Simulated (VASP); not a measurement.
# CuAgOF with PBE: from relaxation to properties, part 3 of 7

Aim: relax CuAgOF, then compute properties on the relaxed cell. The cell is invented: it takes the structure of a Materials Project entry for LiCuOF (space group 123 there), with some of its atoms replaced by other elements, volume scaled by an estimate. It may not be a known or stable phase.

VASP 6.6.1; PBE, no spin polarisation; plane waves and PAW (Ag, Cu, F, O); invented cell.

Still holding for the runs below: This run has no spin polarisation, although Cu can carry a moment. Its electron count is odd, so without a moment it is a metal by construction. The k-mesh is coarse for a metal. Oxides and halides of Cu are often magnetic insulators, and a metal at this level, without U or exact exchange, may be an artefact.

So far. Step 2 (Rough relaxation of the start cell): It ends with forces that vanish by symmetry and a pressure of 0.20 GPa. Step 3 (Relaxing cell and atoms (PBE)): It ends with forces that vanish by symmetry and a pressure of 0.05 GPa. The relaxed cell has a = 3.253, c = 4.677 Å (conventional setting).

## 4. Single point with fields (PBE)

A single point on the relaxed cell gives a clean self-consistent state, with density, ELF and potential written out.

INCAR reads:

```
SYSTEM = CuAgOF
PREC = Accurate
ENCUT = 520
EDIFF = 1E-06
NELM = 100
ISMEAR = 0
SIGMA = 0.05
LREAL = .FALSE.
ALGO = Normal
GGA = PE
NBANDS = 23
LORBIT = 11
LWAVE = .FALSE.
LCHARG = .TRUE.
ISIF = 2
LELF = .TRUE.
LVHAR = .TRUE.
```

POSCAR reads:

```
CuAgOF
1.0
    3.2526161501      0.0000000000      0.0000000000
    0.0000000000      3.2526161501      0.0000000000
    0.0000000000      0.0000000000      4.6770524075
Ag Cu F O
1 1 1 1
Direct
    0.5000000000      0.5000000000      0.5000000000
    0.0000000000      0.0000000000      0.0000000000
    0.0000000000      0.0000000000      0.5000000000
    0.5000000000      0.5000000000      0.0000000000
```

KPOINTS reads:

```
Automatic mesh
0
Gamma
7 7 5
0 0 0
```

PAW data sets: Ag, Cu, F and O (PBE family, release 64).

Launch:

```
mpirun -np 2 vasp_std
```

The program printed:

```text
[banner, memory and clock lines left out]
running    2 mpi-ranks, on    1 nodes
 distrk:  each k-point on    2 cores,    1 groups
 distr:  one band on    1 cores,    2 groups

 POSCAR found type information on POSCAR AgCuF O
 POSCAR found :  4 types and       4 ions
 LDA part: xc-table for (Slater+PW92), standard interpolation
|                                                                             |
|           W    W    AA    RRRRR   N    N  II  N    N   GGGG   !!!           |
|           W    W   A  A   R    R  NN   N  II  NN   N  G    G  !!!           |
|           W    W  A    A  R    R  N N  N  II  N N  N  G       !!!           |
|           W WW W  AAAAAA  RRRRR   N  N N  II  N  N N  G  GGG   !            |
|           WW  WW  A    A  R   R   N   NN  II  N   NN  G    G                |
|           W    W  A    A  R    R  N    N  II  N    N   GGGG   !!!           |
|                                                                             |
|     The number of bands has been changed from the values supplied in        |
|     The orbitals not found in the WAVECAR file will be initialized with     |
|     random numbers, which is usually adequate. For correlated               |
|     calculations, however, you should redo the groundstate calculation.     |
|     I found NBANDS = 23. Now, NBANDS = 24.                                  |
|                                                                             |

 POSCAR, INCAR and KPOINTS ok, starting setup
 FFT: planning ... GRIDC
 FFT: planning ... GRID_SOFT
 FFT: planning ... GRID
 WAVECAR not read
 entering main loop
       N       E                     dE             d eps       ncg     rms          rms(c)
DAV:   1     0.302170229406E+03    0.30217E+03   -0.17666E+04  1472   0.185E+03
DAV:   2     0.717873289988E+01   -0.29499E+03   -0.27648E+03  1552   0.407E+02
DAV:   3    -0.181873434971E+02   -0.25366E+02   -0.24519E+02  1736   0.125E+02
DAV:   4    -0.188230023429E+02   -0.63566E+00   -0.63385E+00  1640   0.194E+01
DAV:   5    -0.188390798865E+02   -0.16078E-01   -0.16076E-01  1904   0.317E+00    0.160E+01
DAV:   6    -0.204586946589E+02   -0.16196E+01   -0.34272E+01  1776   0.107E+02    0.140E+01
DAV:   7    -0.152477811458E+02    0.52109E+01   -0.10286E+01  1896   0.949E+01    0.720E+00
DAV:   8    -0.150679796204E+02    0.17980E+00   -0.19186E+00  2200   0.354E+01    0.502E+00
DAV:   9    -0.155871732589E+02   -0.51919E+00   -0.26736E+00  1920   0.363E+01    0.563E+00
DAV:  10    -0.153421667365E+02    0.24501E+00   -0.34378E+00  1752   0.682E+01    0.538E+00
DAV:  11    -0.150899935296E+02    0.25217E+00   -0.86275E-01  1776   0.224E+01    0.187E+00
DAV:  12    -0.150485521414E+02    0.41441E-01   -0.46875E-02  2168   0.351E+00    0.142E+00
DAV:  13    -0.150380489394E+02    0.10503E-01   -0.67665E-03  2104   0.166E+00    0.114E+00
DAV:  14    -0.150344310372E+02    0.36179E-02   -0.11564E-03  2248   0.670E-01    0.101E+00
DAV:  15    -0.150263647882E+02    0.80662E-02   -0.30058E-02  1936   0.362E+00    0.470E-01
DAV:  16    -0.150252271416E+02    0.11376E-02   -0.30719E-03  2136   0.590E-01    0.231E-01
DAV:  17    -0.150251054245E+02    0.12172E-03   -0.17837E-04  1944   0.140E-01    0.235E-01
DAV:  18    -0.150249345107E+02    0.17091E-03   -0.21385E-03  2184   0.605E-01    0.123E-01
DAV:  19    -0.150249346885E+02   -0.17775E-06   -0.11525E-03  2112   0.404E-01    0.148E-01
DAV:  20    -0.150248589295E+02    0.75759E-04   -0.71974E-04  1944   0.323E-01    0.720E-02
DAV:  21    -0.150248231933E+02    0.35736E-04   -0.49494E-05  1968   0.732E-02    0.202E-02
DAV:  22    -0.150248194045E+02    0.37889E-05   -0.59417E-07   792   0.220E-02    0.220E-02
DAV:  23    -0.150248170426E+02    0.23618E-05   -0.63203E-06  1168   0.376E-02    0.204E-03
DAV:  24    -0.150248168947E+02    0.14796E-06   -0.52371E-07   768   0.783E-03
   1 F= -.15024817E+02 E0= -.15021647E+02  d E =-.634014E-02
```

Elapsed: 24 s, on 2 MPI ranks of Intel Xeon Platinum 8259CL at 2.50GHz (Skylake/Cascade Lake), shared host; peak memory 0.29 GiB.

Parts of OUTCAR (step 4):

```text
  LATTYP: Found a simple tetragonal cell.
 ALAT       =     3.2526161501
 C/A-ratio  =     1.4379355545

The static configuration has the point symmetry D_4h.

 Found     30 irreducible k-points:

   k-points           NKPTS =     30   k-points in BZ     NKDIM =     30   number of bands    NBANDS=     24

   dimension x,y,z NGX =    24 NGY =   24 NGZ =   36
   dimension x,y,z NGXF=    48 NGYF=   48 NGZF=   72

   ENCUT  =  520.0 eV  38.22 Ry    6.18 a.u.   6.05  6.05  8.70*2*pi/ulx,y,z

   NELECT =      35.0000    total number of electrons

 E-fermi :   4.6184

 k-point     1 :       0.0000    0.0000    0.0000
  band No.  band energies     occupation
    ...
     15       3.2837      2.00000
     16       3.4720      2.00000
     17       3.5698      2.00000
     18       3.5698      2.00000
     19       4.3661      2.00000
     20       9.5650      0.00000
     21      12.4152      0.00000
     22      16.8049      0.00000
     23      18.1868      0.00000
     24      18.1868      0.00000

 k-point     2 :       0.1429    0.0000    0.0000
  band No.  band energies     occupation
    ...
     14       3.0812      2.00000
     15       3.5422      2.00000
     16       3.5565      2.00000
     17       3.6270      2.00000
     18       3.8020      2.00000
     19       5.2098      0.00000
     20       9.9933      0.00000
     21      12.5299      0.00000
     22      15.2440      0.00000
     23      18.0586      0.00000
    ...

  Total        0.0989088      0.0989088      0.0003017      0.0000000      0.0000000      0.0000000
  in kB        3.2026359      3.2026359      0.0097683      0.0000000      0.0000000      0.0000000
  external PRESSURE =       2.1383467 kB  Pullay stress =       0.0000000 kB

  energy-cutoff  :      520.00
  volume of cell :       49.48
      direct lattice vectors                 reciprocal lattice vectors
     3.252616150  0.000000000  0.000000000     0.307444824  0.000000000  0.000000000
     0.000000000  3.252616150  0.000000000     0.000000000  0.307444824  0.000000000
     0.000000000  0.000000000  4.677052407     0.000000000  0.000000000  0.213809877

 POSITION                                       TOTAL-FORCE (eV/Angst)
 -----------------------------------------------------------------------------------
      1.62631      1.62631      2.33853         0.000000      0.000000      0.000000
      0.00000      0.00000      0.00000         0.000000      0.000000      0.000000
      0.00000      0.00000      2.33853         0.000000      0.000000      0.000000
      1.62631      1.62631      0.00000         0.000000      0.000000      0.000000
 -----------------------------------------------------------------------------------
    total drift:                                0.000000     -0.000000     -0.000000

  FREE ENERGIE OF THE ION-ELECTRON SYSTEM (eV)
  ---------------------------------------------------
  free  energy   TOTEN  =       -15.0248168947 eV

  energy  without entropy=      -15.0184767558  energy(sigma->0) =      -15.02164683

 total charge
# of ion       s       p       d       tot
------------------------------------------
    1        0.232   0.208   9.283   9.724
    2        0.236   0.171   9.229   9.637
    3        1.754   4.302   0.000   6.057
    4        1.577   3.249   0.000   4.825
--------------------------------------------------
tot          3.799   7.930  18.513  30.242

[... 2 parts as in an earlier step ...]

[... 6 further parts left out ...]
```

This step gave:

```
SCF cycles : 24
bands      : 24
pressure   : 0.2138 GPa
```

Valence electrons inside each PAW sphere by angular momentum. Sphere charges, by row:

```csv
atom,s (e),p (e),d (e),tot (e)
Ag1,0.232,0.208,9.283,9.724
Cu2,0.236,0.171,9.229,9.637
F3,1.754,4.302,0,6.057
O4,1.577,3.249,0,4.825
```

Electrostatic potential energy in the ac plane at fractional y = 0.000, with atoms of Cu and F within 0.2 Å of it. With pseudopotentials it is smooth inside the atoms' cores, unlike the true potential.

Values in eV, 20 rows by 14 columns, each cell a mean:
```
-47 -44 -35 -22  -6   2   3   3   3   1  -8 -24 -37 -45
-39 -35 -27 -15  -2   2   3   4   3   1  -4 -17 -29 -36
-26 -23 -15  -5   1   3   4   4   4   2   0  -7 -17 -24
-10  -7  -3   0   2   3   4   4   4   3   2   0  -4  -8
  1   1   1   2   3   4   4   4   4   3   3   2   1   1
  1   2   3   3   4   4   4   4   4   4   4   3   3   2
 -5  -2   1   3   4   4   3   3   3   4   4   3   1  -2
-32 -23  -7   1   3   3   3   3   3   3   3   1  -9 -25
-48 -44 -23  -2   2   3   3   3   3   3   2  -4 -28 -45
-49 -48 -32  -5   2   3   3   3   3   3   2  -8 -37 -49
-49 -45 -26  -2   2   3   3   3   3   3   2  -5 -31 -47
-37 -27  -9   1   3   3   3   3   3   3   3   1 -11 -30
 -8  -4   1   3   4   3   3   3   3   4   3   3   1  -4
  1   2   3   3   4   4   4   4   4   4   4   3   3   2
  1   2   2   3   3   4   4   4   4   4   3   2   2   2
 -7  -5  -2   1   2   3   4   4   4   3   2   1  -2  -6
-24 -21 -13  -4   1   3   4   4   4   2   0  -5 -14 -21
-37 -34 -26 -13  -1   2   3   4   3   2  -3 -15 -27 -35
-46 -43 -34 -21  -5   2   3   3   3   1  -8 -23 -36 -44
-49 -47 -38 -25  -7   1   3   3   2   0 -10 -27 -40 -47
```
Columns run along a (3.3 Å; values clipped at the 3rd and 97th percentile), rows up along c (4.7 Å). Atoms in or near the plane, at fractional coordinates: Cu at (0.00, 0.00), F at (0.00, 0.50).

Valence density in the ac plane at fractional y = 0.000, with atoms of Cu and F within 0.2 Å of it. It is the smooth field of the valence electrons, not physical close to the nuclei.

Ten even steps from '_' (0 e/Å³) to '@' (18 e/Å³):
```
%%##==..____________________..==##
====::________________________::==
....____________________________..
__________________________________
__________________________________
__________________________________
__________________________________
__________________________________
....____________________________..
--::..________________________..::
**++::..____________________..::++
##**--..____________________..--**
**++::..____________________..::++
--::..________________________..::
....____________________________..
__________________________________
__________________________________
__________________________________
__________________________________
__________________________________
....____________________________..
====::________________________::==
%%##==..____________________..==##
@@%%==..____________________..==%%
```
Columns run along a (3.3 Å), rows up along c (4.7 Å). Atoms in or near the plane, at fractional coordinates: Cu at (0.00, 0.00), F at (0.00, 0.50).

ELF in the ac plane at fractional y = 0.000, with atoms of Cu and F within 0.2 Å of it. It is the smooth field of the valence electrons, not physical close to the nuclei.

Ten even steps from '0' (0.00) to '9' (0.82):
```
00001110000111000
00012110000112100
01121100000011211
11211100000011121
11110000000000111
00000000000000000
32211000000001122
87642100000012467
99974200000024799
99996310000136999
78998310000138998
67998410000148997
78998310000138998
99996310000136999
99974200000024799
87642100000012467
32211000000001122
00000000000000000
11110000000000111
11211100000011121
01121100000011211
00012110000112100
00001110000111000
00001110000111000
```
Columns run along a (3.3 Å), rows up along c (4.7 Å). Atoms in or near the plane, at fractional coordinates: Cu at (0.00, 0.00), F at (0.00, 0.50).

In this run the pressure is 0.21 GPa, small enough to go on.

## 5. Bands along the symmetry lines (PBE)

Levels along the symmetry lines show where the bands peak and cross; KPOINTS_OPT computes them in the converged potential.

INCAR reads:

```
SYSTEM = CuAgOF
PREC = Accurate
ENCUT = 520
EDIFF = 1E-06
NELM = 100
ISMEAR = 0
SIGMA = 0.05
LREAL = .FALSE.
ALGO = Normal
GGA = PE
NBANDS = 31
LORBIT = 11
LWAVE = .FALSE.
LCHARG = .FALSE.
KPAR = 2
```

POSCAR is that of step 4.

KPOINTS is that of step 4.

KPOINTS_OPT reads:

```
Line mode
16
Line-mode
Reciprocal
  0.00000000   0.00000000   0.00000000 GAMMA
  0.00000000   0.50000000   0.00000000 X

  0.00000000   0.50000000   0.00000000 X
  0.50000000   0.50000000   0.00000000 M

  0.50000000   0.50000000   0.00000000 M
  0.00000000   0.00000000   0.00000000 GAMMA

  0.00000000   0.00000000   0.00000000 GAMMA
  0.00000000   0.00000000   0.50000000 Z

  0.00000000   0.00000000   0.50000000 Z
  0.00000000   0.50000000   0.50000000 R

  0.00000000   0.50000000   0.50000000 R
  0.50000000   0.50000000   0.50000000 A

  0.50000000   0.50000000   0.50000000 A
  0.00000000   0.00000000   0.50000000 Z

  0.00000000   0.50000000   0.00000000 X
  0.00000000   0.50000000   0.50000000 R

  0.50000000   0.50000000   0.00000000 M
  0.50000000   0.50000000   0.50000000 A
```

Launch:

```
mpirun -np 2 vasp_std
```

The program printed:

```text
[... set-up lines as in an earlier step ...]
 entering main loop
       N       E                     dE             d eps       ncg     rms          rms(c)
DAV:   1     0.293307633138E+03    0.29331E+03   -0.16879E+04  1993   0.145E+03
DAV:   2     0.640329517187E+01   -0.28690E+03   -0.25967E+03  1979   0.347E+02
DAV:   3    -0.183130841593E+02   -0.24716E+02   -0.23772E+02  2154   0.100E+02
DAV:   4    -0.188284458273E+02   -0.51536E+00   -0.51388E+00  2148   0.144E+01
DAV:   5    -0.188391439349E+02   -0.10698E-01   -0.10698E-01  2295   0.211E+00    0.160E+01
DAV:   6    -0.205359922460E+02   -0.16968E+01   -0.21103E+01  2481   0.829E+01    0.143E+01
DAV:   7    -0.152520921538E+02    0.52839E+01   -0.70467E+00  2548   0.746E+01    0.714E+00
DAV:   8    -0.150785773516E+02    0.17351E+00   -0.14533E+00  2815   0.284E+01    0.513E+00
DAV:   9    -0.156839569632E+02   -0.60538E+00   -0.26476E+00  2449   0.309E+01    0.599E+00
DAV:  10    -0.152642925953E+02    0.41966E+00   -0.22955E+00  2351   0.517E+01    0.498E+00
DAV:  11    -0.150907732574E+02    0.17352E+00   -0.68254E-01  2433   0.158E+01    0.195E+00
DAV:  12    -0.150525485798E+02    0.38225E-01   -0.36636E-02  2808   0.250E+00    0.149E+00
DAV:  13    -0.150378741796E+02    0.14674E-01   -0.62547E-03  2830   0.177E+00    0.113E+00
DAV:  14    -0.150349215958E+02    0.29526E-02   -0.11302E-03  2911   0.416E-01    0.103E+00
DAV:  15    -0.150269983502E+02    0.79232E-02   -0.36652E-02  2500   0.333E+00    0.632E-01
DAV:  16    -0.150251788153E+02    0.18195E-02   -0.50518E-03  2730   0.500E-01    0.141E-01
DAV:  17    -0.150251112883E+02    0.67527E-04   -0.23012E-04  2779   0.151E-01    0.251E-01
DAV:  18    -0.150248924011E+02    0.21889E-03   -0.16289E-03  2700   0.410E-01    0.875E-02
DAV:  19    -0.150248279341E+02    0.64467E-04   -0.21916E-04  2653   0.115E-01    0.316E-02
DAV:  20    -0.150248279222E+02    0.11906E-07   -0.75759E-05  2396   0.870E-02    0.450E-02
DAV:  21    -0.150248196941E+02    0.82281E-05   -0.10787E-05  1497   0.298E-02    0.176E-02
DAV:  22    -0.150248174130E+02    0.22810E-05   -0.10508E-06  1105   0.153E-02    0.970E-03
DAV:  23    -0.150248168555E+02    0.55752E-06   -0.10795E-06  1162   0.120E-02
   1 F= -.15024817E+02 E0= -.15021646E+02  d E =-.634196E-02
 Start KPOINTS_OPT (optional k-point list driver)
k-point batch [1-30\144]
       N       E                     dE             ncg
DAV:   1     0.862552534421E+04   -0.17926E+05     2003
DAV:   2     0.447504786795E+03   -0.81780E+04     1979
DAV:   3    -0.241415311349E+03   -0.68892E+03     2219
DAV:   4    -0.255158335133E+03   -0.13743E+02     2099
DAV:   5    -0.255436293444E+03   -0.27796E+00     2367
DAV:   6    -0.255447178838E+03   -0.10885E-01     2302
DAV:   7    -0.255447659522E+03   -0.48068E-03     2388
DAV:   8    -0.255447679476E+03   -0.19954E-04     1741
DAV:   9    -0.255447680615E+03   -0.11397E-05     1500
DAV:  10    -0.255447680722E+03   -0.10671E-06     1343
[...]
k-point batch [121-144\144]
       N       E                     dE             ncg
DAV:   1     0.137741089276E+05   -0.26969E+05     1592
DAV:   2     0.718029936776E+04   -0.65938E+04     1664
DAV:   3     0.662256713408E+04   -0.55773E+03     1656
DAV:   4     0.661159121544E+04   -0.10976E+02     1740
DAV:   5     0.661135817430E+04   -0.23304E+00     1849
DAV:   6     0.661134873842E+04   -0.94359E-02     1843
DAV:   7     0.661134831181E+04   -0.42660E-03     1987
DAV:   8     0.661134829494E+04   -0.16878E-04     1396
DAV:   9     0.661134829404E+04   -0.90141E-06     1215
```

Run time: 59 s. Hardware: 2 MPI ranks; peak memory 0.43 GiB.

From OUTCAR (step 5):

```text
   k-points           NKPTS =     30   k-points in BZ     NKDIM =     30   number of bands    NBANDS=     31

   NELECT =      35.0000    total number of electrons

 E-fermi :   4.6185

 k-point     1 :       0.0000    0.0000    0.0000
  band No.  band energies     occupation
    ...
     15       3.2838      2.00000
     16       3.4721      2.00000
     17       3.5698      2.00000
     18       3.5698      2.00000
     19       4.3661      2.00000
     20       9.5650      0.00000
     21      12.4152      0.00000
     22      16.8049      0.00000
     23      18.1869      0.00000
     24      18.1869      0.00000
    ...

  Total        0.0818640      0.0818640     -0.0160933      0.0000000     -0.0000000      0.0000000
  in kB        2.6507298      2.6507298     -0.5210955      0.0000000     -0.0000000      0.0000000
  external PRESSURE =       1.5934547 kB  Pullay stress =       0.0000000 kB

  FREE ENERGIE OF THE ION-ELECTRON SYSTEM (eV)
  ---------------------------------------------------
  free  energy   TOTEN  =       -15.0248168555 eV

  energy  without entropy=      -15.0184748966  energy(sigma->0) =      -15.02164588

[... 8 parts as in an earlier step ...]

[... 9 further parts left out ...]
```

Spin-orbit coupling is off here; it would split degenerate levels.

This step gave:

- SCF cycles: 23
- bands: 31
- Fermi energy: 4.619 eV
- pressure: 0.1593 GPa

The electronic bands at the labelled points (eV, zero at the Fermi level; # counts the bands kept):

| point | #13 | #14 | #15 | #16 | #17 | #18 | #19 |
| --- | --- | --- | --- | --- | --- | --- | --- |
| Γ | -1.33 | -1.15 | -1.05 | -1.05 | -0.25 | 4.95 | 7.80 |
| 0.47 of the way | -1.08 | -0.99 | -0.91 | -0.33 | 1.53 | 5.99 | 8.11 |
| X | -0.85 | -0.75 | -0.35 | 0.49 | 4.74 | 5.00 | 9.19 |
| 0.47 of the way | -1.07 | -0.90 | -0.81 | -0.38 | 4.91 | 5.33 | 8.48 |
| M | -1.11 | -1.11 | -1.04 | -0.98 | 4.11 | 6.10 | 8.12 |
| 0.47 of the way | -1.06 | -1.03 | -0.91 | -0.58 | 3.43 | 6.40 | 8.85 |
| Γ | -1.33 | -1.15 | -1.05 | -1.05 | -0.25 | 4.95 | 7.80 |
| 0.47 of the way | -1.34 | -1.04 | -1.04 | -0.85 | 0.81 | 4.59 | 8.60 |
| Z | -1.35 | -1.07 | -1.07 | -0.73 | 2.42 | 3.71 | 11.37 |
| 0.47 of the way | -1.03 | -0.57 | -0.22 | -0.22 | 3.45 | 3.96 | 9.39 |
| R | -0.34 | -0.04 | 0.49 | 0.57 | 4.39 | 5.19 | 6.78 |
| 0.47 of the way | -1.03 | -0.29 | -0.21 | 0.20 | 5.82 | 6.09 | 6.95 |
| A | -1.15 | -1.04 | -0.55 | -0.28 | 5.15 | 7.81 | 8.34 |
| 0.53 of the way | -0.98 | -0.97 | 0.04 | 0.17 | 4.57 | 4.59 | 9.19 |
| Z | -1.35 | -1.07 | -1.07 | -0.73 | 2.42 | 3.71 | 11.37 |
| jump to X | -0.85 | -0.75 | -0.35 | 0.49 | 4.74 | 5.00 | 9.19 |
| 0.53 of the way | -0.44 | -0.35 | -0.09 | 0.53 | 4.76 | 4.95 | 7.30 |
| R | -0.34 | -0.04 | 0.49 | 0.57 | 4.39 | 5.19 | 6.78 |
| jump to M | -1.11 | -1.11 | -1.04 | -0.98 | 4.11 | 6.10 | 8.12 |
| 0.47 of the way | -1.15 | -1.04 | -0.94 | -0.77 | 4.51 | 6.71 | 8.18 |
| A | -1.15 | -1.04 | -0.55 | -0.28 | 5.15 | 7.81 | 8.34 |

Of the projections kept (Ag, Cu, F, O), the largest for each band there; the rest of the weight can lie on other orbitals:

```csv
point,#13,#14,#15,#16,#17,#18,#19
Γ,Cu 0.98,Cu 0.94,Cu 0.94,Cu 0.94,Cu 0.47,Ag 0.50,O 0.34
X,Cu 0.96,Cu 0.82,Ag 0.69,Cu 0.63,Ag 0.44,O 0.48,Ag 0.47
M,Cu 0.88,Cu 0.88,Cu 1.00,Cu 0.99,Cu 0.95,Ag 0.95,O 0.34
Γ,Cu 0.98,Cu 0.94,Cu 0.94,Cu 0.94,Cu 0.47,Ag 0.50,O 0.34
Z,Cu 1.00,Cu 0.98,Cu 0.98,Cu 0.95,Cu 0.53,O 0.51,Cu 0.63
R,Ag 0.68,Cu 0.80,Ag 0.50,Cu 0.58,Ag 0.55,Cu 0.51,Cu 0.48
```

There is no gap at this level.

(Continued in part 4 of 7.)

[Lines on the potential files, build, host, timing and source positions are cut from VASP's logs without a mark.]

[Logs are printed without paths, hosts, clocks, repeated set-up lines and the standing remarks that a program may print on its own settings, such as how far it seeks lower states.]

[Hosts, paths, dates, database ids (printed as entryN), source tags and the programs' standing remarks are cut or masked in the printed files.]

[A measured line is paired with the nearest computed mode of its activity, which favours agreement.]

[In band tables of VASP the shares of atoms and orbitals are scaled to a sum of 1 inside the atoms' spheres.]
